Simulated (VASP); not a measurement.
# Li3CuS2 (Ibam) in VASP: single point with PBEsol

Aim: the single point of Li3CuS2 with PBEsol.

All numbers are computed with VASP 6.6.1; they aren't measurements. Logs are shortened: lines on timing, memory, paths and dates and some standing lists are left out, and cuts for length are marked.

## (1) The cell of the first run

Symmetry: Ibam, No. 72, orthorhombic system. Conventional cell: a = 5.690 Å, b = 11.199 Å, c = 5.990 Å, α = 90.00°, β = 90.00°, γ = 90.00°. Li (site symmetry 2) has 4 S at 2.44 to 2.47 Å and 5 Li at 2.86 to 3.00 Å and 2 Cu at 3.03 Å within 3.2 Å. Li (site symmetry 222) has 4 S at 2.48 Å and 4 Li at 2.96 to 3.00 Å and 4 Cu at 3.22 Å within 3.3 Å. Cu (site symmetry 2/m) has 2 S at 2.15 Å within 2.8 Å. S (site symmetry m) has 1 Cu at 2.15 Å and 6 Li at 2.44 to 2.48 Å within 2.8 Å.

## (2) Single point, PBEsol

INCAR

```
  PREC = Accurate
  ENCUT = 520
  EDIFF = 1E-6
  ISMEAR = 0
  SIGMA = 0.01
  LREAL = F
  LASPH = T
  NELM = 80
  ALGO = Normal
  ISIF = 2
  LWAVE = F
  LCHARG = F
  GGA = PS
  NBANDS = 44
```

KPOINTS

```
Automatic mesh
0
Gamma
  4 4 4
```

POSCAR

```
Li3CuS2
1.0
   -2.8452380000      5.5993330000      2.9950020000
    2.8452380000     -5.5993330000      2.9950020000
    2.8452380000      5.5993330000     -2.9950020000
Li Cu S
6 2 4
Direct
    0.0144310000      0.2500000000      0.7644310000
    0.5144310000      0.7500000000      0.7644310000
    0.2500000000      0.7500000000      0.5000000000
    0.7500000000      0.2500000000      0.5000000000
    0.4855690000      0.2500000000      0.2355690000
    0.9855690000      0.7500000000      0.2355690000
    0.5000000000      0.5000000000      0.0000000000
    0.0000000000      0.0000000000      0.0000000000
    0.1331320000      0.7279110000      0.8610430000
    0.6331320000      0.7720900000      0.4052220000
    0.3668680000      0.2279110000      0.5947780000
    0.8668680000      0.2720890000      0.1389570000
```

Potentials or basis: VASP PAW PBE potentials, release 64 (Li_sv, Cu, S).

Launch:

```console
$ cat potpaw_PBE.64/Li_sv/POTCAR potpaw_PBE.64/Cu/POTCAR potpaw_PBE.64/S/POTCAR > POTCAR
$ mpirun -np 1 vasp_std > vasp.out
```

OUTCAR:

```text
PREC = Accurate
   ENCUT = 520
   EDIFF = 1E-6
   ISMEAR = 0
   LREAL = F
   LASPH = T
   NELM = 80
   ISIF = 2
   GGA = PS

 ion  position               nearest neighbor table
   1  0.014  0.250  0.764-  12 2.44  11 2.44  10 2.47   9 2.47
   2  0.514  0.750  0.764-  11 2.44  12 2.44  10 2.47   9 2.47
   3  0.250  0.750  0.500-  10 2.48  12 2.48   9 2.48  11 2.48
   4  0.750  0.250  0.500-  10 2.48   9 2.48  12 2.48  11 2.48
   5  0.486  0.250  0.236-   9 2.44  10 2.44  11 2.47  12 2.47
   6  0.986  0.750  0.236-   9 2.44  10 2.44  11 2.47  12 2.47
   7  0.500  0.500  0.000-  10 2.15  11 2.15
   8  0.000  0.000  0.000-   9 2.15  12 2.15
   9  0.133  0.728  0.861-   8 2.15   6 2.44   5 2.44   1 2.47   2 2.47   4 2.48   3 2.48
  10  0.633  0.772  0.405-   7 2.15   5 2.44   6 2.44   2 2.47   1 2.47   3 2.48   4 2.48
  11  0.367  0.228  0.595-   7 2.15   2 2.44   1 2.44   5 2.47   6 2.47   4 2.48   3 2.48
  12  0.867  0.272  0.139-   8 2.15   1 2.44   2 2.44   5 2.47   6 2.47   3 2.48   4 2.48

  LATTYP: Found a body centered orthorhombic cell.
 ALAT       =     5.6904760000
 B/A-ratio  =     1.0526367214
 C/A-ratio  =     1.9679664759

  Lattice vectors:

 A1 = (  -2.8452380000,   5.5993330000,  -2.9950020000)
 A2 = (   2.8452380000,   5.5993330000,   2.9950020000)
 A3 = (   2.8452380000,  -5.5993330000,  -2.9950020000)

Analysis of symmetry for initial positions (statically):
=====================================================================
 Subroutine PRICEL returns:
 Original cell was already a primitive cell.

 Routine SETGRP: Setting up the symmetry group for a
 body centered orthorhombic supercell.

 Subroutine GETGRP returns: Found  8 space group operations
 (whereof  4 operations were pure point group operations)
 out of a pool of  8 trial point group operations.

The static configuration has the point symmetry C_2h.
 The point group associated with its full space group is D_2h.

Analysis of symmetry for dynamics (positions and initial velocities):
=====================================================================
 Subroutine PRICEL returns:
 Original cell was already a primitive cell.

 Routine SETGRP: Setting up the symmetry group for a
 body centered orthorhombic supercell.

 Subroutine GETGRP returns: Found  8 space group operations
 (whereof  4 operations were pure point group operations)
 out of a pool of  8 trial point group operations.

The dynamic configuration has the point symmetry C_2h.
 The point group associated with its full space group is D_2h.

 Subroutine INISYM returns: Found  8 space group operations
 (whereof  4 operations are pure point group operations),
 and found     1 'primitive' translations

----------------------------------------------------------------------------------------

                                     Primitive cell

  volume of cell :     190.8587

  direct lattice vectors                    reciprocal lattice vectors
    -2.845238000  5.599333000  2.995002000     0.000000000  0.089296350  0.166944797
     2.845238000 -5.599333000  2.995002000     0.175732223  0.000000000  0.166944797
     2.845238000  5.599333000 -2.995002000     0.175732223  0.089296350  0.000000000

  length of vectors
     6.958300533  6.958300533  6.958300533     0.189326182  0.242388901  0.197118372

  position of ions in fractional coordinates (direct lattice)
     0.014431000  0.250000000  0.764431000
     0.514431000  0.750000000  0.764431000
     0.250000000  0.750000000  0.500000000
     0.750000000  0.250000000  0.500000000
     0.485569000  0.250000000  0.235569000
     0.985569000  0.750000000  0.235569000
     0.500000000  0.500000000  0.000000000
     0.000000000  0.000000000  0.000000000
     0.133132000  0.727911000  0.861043000
     0.633132000  0.772090000  0.405222000
     0.366868000  0.227911000  0.594778000
     0.866868000  0.272089000  0.138957000

  ion indices of the primitive-cell ions
   primitive index   ion index
                 1           1
                 2           2
                 3           3
                 4           4
                 5           5
                 6           6
                 7           7
                 8           8
                 9           9
                10          10
                11          11
                12          12

----------------------------------------------------------------------------------------

 KPOINTS: Automatic mesh

Automatic generation of k-mesh.
 Grid dimensions read from file:
 generate k-points for:    4    4    4

 Generating k-lattice:

  Cartesian coordinates                     Fractional coordinates (reciprocal lattice)
     0.000000000  0.022324088  0.041736199     0.250000000  0.000000000  0.000000000
     0.043933056  0.000000000  0.041736199     0.000000000  0.250000000  0.000000000
     0.043933056  0.022324088  0.000000000     0.000000000  0.000000000  0.250000000

  Length of vectors
     0.047331546  0.060597225  0.049279593

  Shift w.r.t. Gamma in fractional coordinates (k-lattice)
     0.000000000  0.000000000  0.000000000

 Subroutine IBZKPT returns following result:
 ===========================================

 Found     18 irreducible k-points:

 Following reciprocal coordinates:
            Coordinates               Weight
  0.000000  0.000000  0.000000      1.000000
  0.250000 -0.000000  0.000000      4.000000
  0.500000 -0.000000  0.000000      2.000000
  0.000000  0.250000  0.000000      4.000000
  0.250000  0.250000  0.000000      8.000000
  0.500000  0.250000  0.000000      8.000000
[... 10 lines left out ...]
 -0.250000 -0.250000  0.250000      2.000000
  0.500000  0.500000  0.500000      1.000000
   k-points           NKPTS =     18   k-points in BZ     NKDIM =     18   number of bands    NBANDS=     44
   number of dos      NEDOS =    301   number of ions     NIONS =     12
   total plane-waves  NPLWV = 157464
   dimension x,y,z NGX =    54 NGY =   54 NGZ =   54
   dimension x,y,z NGXF=   108 NGYF=  108 NGZF=  108
   ions per type =               6   2   4
   NGX,Y,Z   is equivalent  to a cutoff of  12.90, 12.90, 12.90 a.u.
   NGXF,Y,Z  is equivalent  to a cutoff of  25.80, 25.80, 25.80 a.u.
 SYSTEM =  unknown system
   PREC   = accura    normal or accurate (medium, high low for compatibility)
   ISTART =      0    job   : 0-new  1-cont  2-samecut
   ICHARG =      2    charge: 1-file 2-atom 10-const
   ISPIN  =      1    spin polarized calculation?
   LNONCOLLINEAR =      F non collinear calculations
   LSORBIT =      F    spin-orbit coupling
   LASPH  =      T    aspherical Exc in radial PAW
   ENCUT  =  520.0 eV  38.22 Ry    6.18 a.u.  12.94 12.94 12.94*2*pi/ulx,y,z
   NELM   =     80;   NELMIN=  2; NELMDL= -5     # of ELM steps
   EDIFF  = 0.1E-05   stopping-criterion for ELM
   LREAL  =      F    real-space projection
   EDIFFG = 0.1E-04   stopping-criterion for IOM
   NSW    =      0    number of steps for IOM
   IBRION =     -1    ionic relax: 0-MD 1-quasi-New 2-CG
   NFREE  =      0    steps in history (QN), initial steepest desc. (CG)
   ISIF   =      2    stress and relaxation
   ISYM   =      2    0-nonsym 1-usesym 2-fastsym
   POTIM  = 0.5000    time-step for ionic-motion
   TEBEG  =    0.0;   TEEND  =   0.0 temperature during run
   PSTRESS=    0.0 pullay stress
   NELECT =      64.0000    total number of electrons
   NUPDOWN=      -1.0000    fix difference up-down
   EMIN   =  10.00;   EMAX   =-10.00  energy-range for DOS
   EFERMI =   0.00;   METHOD = LEGACY
   ISMEAR =     0;   SIGMA  =   0.01  broadening in eV -4-tet -1-fermi 0-gaus
   EFERMI_NEDOS =   21; number of points for ismear=-14 and -15
   IALGO  =     38    algorithm
   IMIX   =      4    mixing-type and parameters
     AMIX     =   0.40;   BMIX     =  1.00
     AMIX_MAG =   1.60;   BMIX_MAG =  1.00
  volume/ion in A,a.u.               =      15.90       107.33
  Fermi-wavevector in a.u.,A,eV,Ry     =   1.137359  2.149296 17.600293  1.293585
  Thomas-Fermi vector in A             =   2.274064
   LORBIT       =      0    0 simple, 1 ext, 2 COOP (PROOUT), +10 PAW based schemes
   GGA     = PS    functional components
   LHFCALC =     F    Hartree Fock is set to
   AEXX    =    0.0000 exact exchange contribution
   IVDW    =     0    specifies the selected vdW correction
   LEPSILON=     F    determine dielectric tensor
   LRPA    =     F    only Hartree local field effects (RPA)
 non-spin polarized calculation
 Gauss-broadening in eV      SIGMA  =   0.01
  energy-cutoff  :      520.00
  volume of cell :      190.86
 maximum number of plane-waves:      5160
 NGX is ok and might be reduce to    54
   NGX = 25   NGY = 25   NGZ = 25

 number of electron      64.0000005 magnetization

 Free energy of the ion-electron system (eV)
  ---------------------------------------------------
  ext. energy  EPLUGINS =         0.00000000
  ---------------------------------------------------
  free energy    TOTEN  =       -50.49949175 eV

  energy without entropy =      -50.49949175  energy(sigma->0) =      -50.49949175

 E-fermi :   2.8415     XC(G=0):  -9.1458

 val. band max:        2.7322065367   @ k =   0.5000   0.5000   0.5000
 cond. band min:       4.5931521181   @ k =   0.0000   0.0000   0.0000
 fundamental gap:      1.8609455814
 Fermi energy:         2.8415238020

 k-point     1 :       0.0000    0.0000    0.0000
  band No.  band energies     occupation
      1     -41.6440      2.00000
      2     -41.6338      2.00000
      3     -41.6285      2.00000
      4     -41.6200      2.00000
      5     -41.6004      2.00000
      6     -41.5913      2.00000
[... 36 lines left out ...]
     43       9.5836      0.00000
     44      10.0340      0.00000
[... 758 lines left out ...]
      4     -41.6197      2.00000
      5     -41.6004      2.00000
      6     -41.5913      2.00000
[... 36 lines left out ...]
     43      10.0655      0.00000
     44      10.1041      0.00000

------------------------ aborting loop because EDIFF is reached ----------------------------------------

  FORCE on cell =-STRESS in cart. coord.  units (eV):
  Direction    XX          YY          ZZ          XY          YZ          ZX
  --------------------------------------------------------------------------------------
  -------------------------------------------------------------------------------------
  Total       -1.1703355     -1.0529299     -0.6710491     -0.0000000      0.0000000      0.0000000
  in kB       -9.8244664     -8.8388963     -5.6331702     -0.0000000      0.0000000      0.0000000
  external PRESSURE =      -8.0988443 kB  Pullay stress =       0.0000000 kB

 VOLUME and BASIS-vectors are now :
 -----------------------------------------------------------------------------
  energy-cutoff  :      520.00
  volume of cell :      190.86
      direct lattice vectors                 reciprocal lattice vectors
    -2.845238000  5.599333000  2.995002000     0.000000000  0.089296350  0.166944797
     2.845238000 -5.599333000  2.995002000     0.175732223  0.000000000  0.166944797
     2.845238000  5.599333000 -2.995002000     0.175732223  0.089296350  0.000000000

 POSITION                                       TOTAL-FORCE (eV/Angst)
 -----------------------------------------------------------------------------------
      2.84524      2.96127     -1.49750         0.000000      0.026424     -0.000000
      2.84524      2.96127      1.49750         0.000000      0.026424     -0.000000
      2.84524      0.00000      1.49750         0.000000      0.000000     -0.000000
      0.00000      5.59933      1.49750         0.000000      0.000000     -0.000000
      0.00000      2.63806      1.49750         0.000000     -0.026424      0.000000
      0.00000      2.63806      4.49250         0.000000     -0.026424      0.000000
      0.00000      0.00000      2.99500         0.000000     -0.000000     -0.000000
      0.00000      0.00000      0.00000         0.000000      0.000000     -0.000000
      4.14216      1.49090      0.00000         0.032511     -0.026630     -0.000000
      1.54832      1.49090      2.99500        -0.032511     -0.026630     -0.000000
      1.29692      4.10843      0.00000         0.032511      0.026630     -0.000000
     -1.29692      4.10843      2.99500        -0.032511      0.026630      0.000000
 -----------------------------------------------------------------------------------
    total drift:                               -0.002084      0.003088     -0.001771

  FREE ENERGIE OF THE ION-ELECTRON SYSTEM (eV)
  ---------------------------------------------------
  free  energy   TOTEN  =       -50.4994917471 eV

  energy  without entropy=      -50.4994917471  energy(sigma->0) =      -50.49949175
```

Run time: 7.7 min. Hardware: 1 thread of AMD EPYC 7R43 (Zen 3), shared host; peak memory 0.45 GiB.

What came out:

```
Free energy            : -50.4995 eV
Largest force          : 0.042 eV/Å
Band gap on the k mesh : 1.86 eV, indirect (least direct gap 1.88 eV)
```

Forces in eV/Å, atoms in the order of the input:
```
Li   0.000  0.026  0.000
Li   0.000  0.026  0.000
Li   0.000  0.000  0.000
Li   0.000  0.000  0.000
Li   0.000 -0.026  0.000
Li   0.000 -0.026  0.000
Cu   0.000  0.000  0.000
Cu   0.000  0.000  0.000
S    0.033 -0.027  0.000
S   -0.033 -0.027  0.000
S    0.033  0.027  0.000
S   -0.033  0.027  0.000
```

Levels at points of the mesh, in eV from the valence-band top:
| k point | band 28 | band 29 | band 30 | band 31 | band 32 | band 33 | band 34 | band 35 | band 36 | band 37 |
| --- | --- | --- | --- | --- | --- | --- | --- | --- | --- | --- |
| (0.00, 0.00, 0.00) | -1.08 | -1.07 | -0.95 | -0.90 | -0.36 | 1.86 | 2.77 | 3.46 | 3.91 | 4.59 |
| (0.50, 0.00, 0.00) | -1.02 | -0.99 | -0.99 | -0.70 | -0.70 | 3.49 | 3.49 | 3.97 | 3.97 | 5.11 |
| (0.00, 0.50, 0.00) | -0.94 | -0.80 | -0.80 | -0.52 | -0.52 | 3.51 | 3.51 | 4.57 | 4.57 | 5.50 |
| (0.50, 0.50, 0.00) | -1.11 | -0.88 | -0.69 | -0.47 | -0.09 | 3.70 | 3.83 | 3.95 | 4.21 | 4.85 |
| (0.50, 0.50, 0.50) | -0.96 | -0.89 | -0.83 | -0.34 | 0.00 | 1.88 | 2.55 | 2.95 | 3.39 | 3.56 |

Caveat: the cutoff is under 1.25 times the usual one of these potentials, so pressure, stress and relaxed cells hold a basis-set (Pulay) error; the PAW data sets were made with another functional, which shifts forces and pressure a little. A k mesh can miss the band edges.
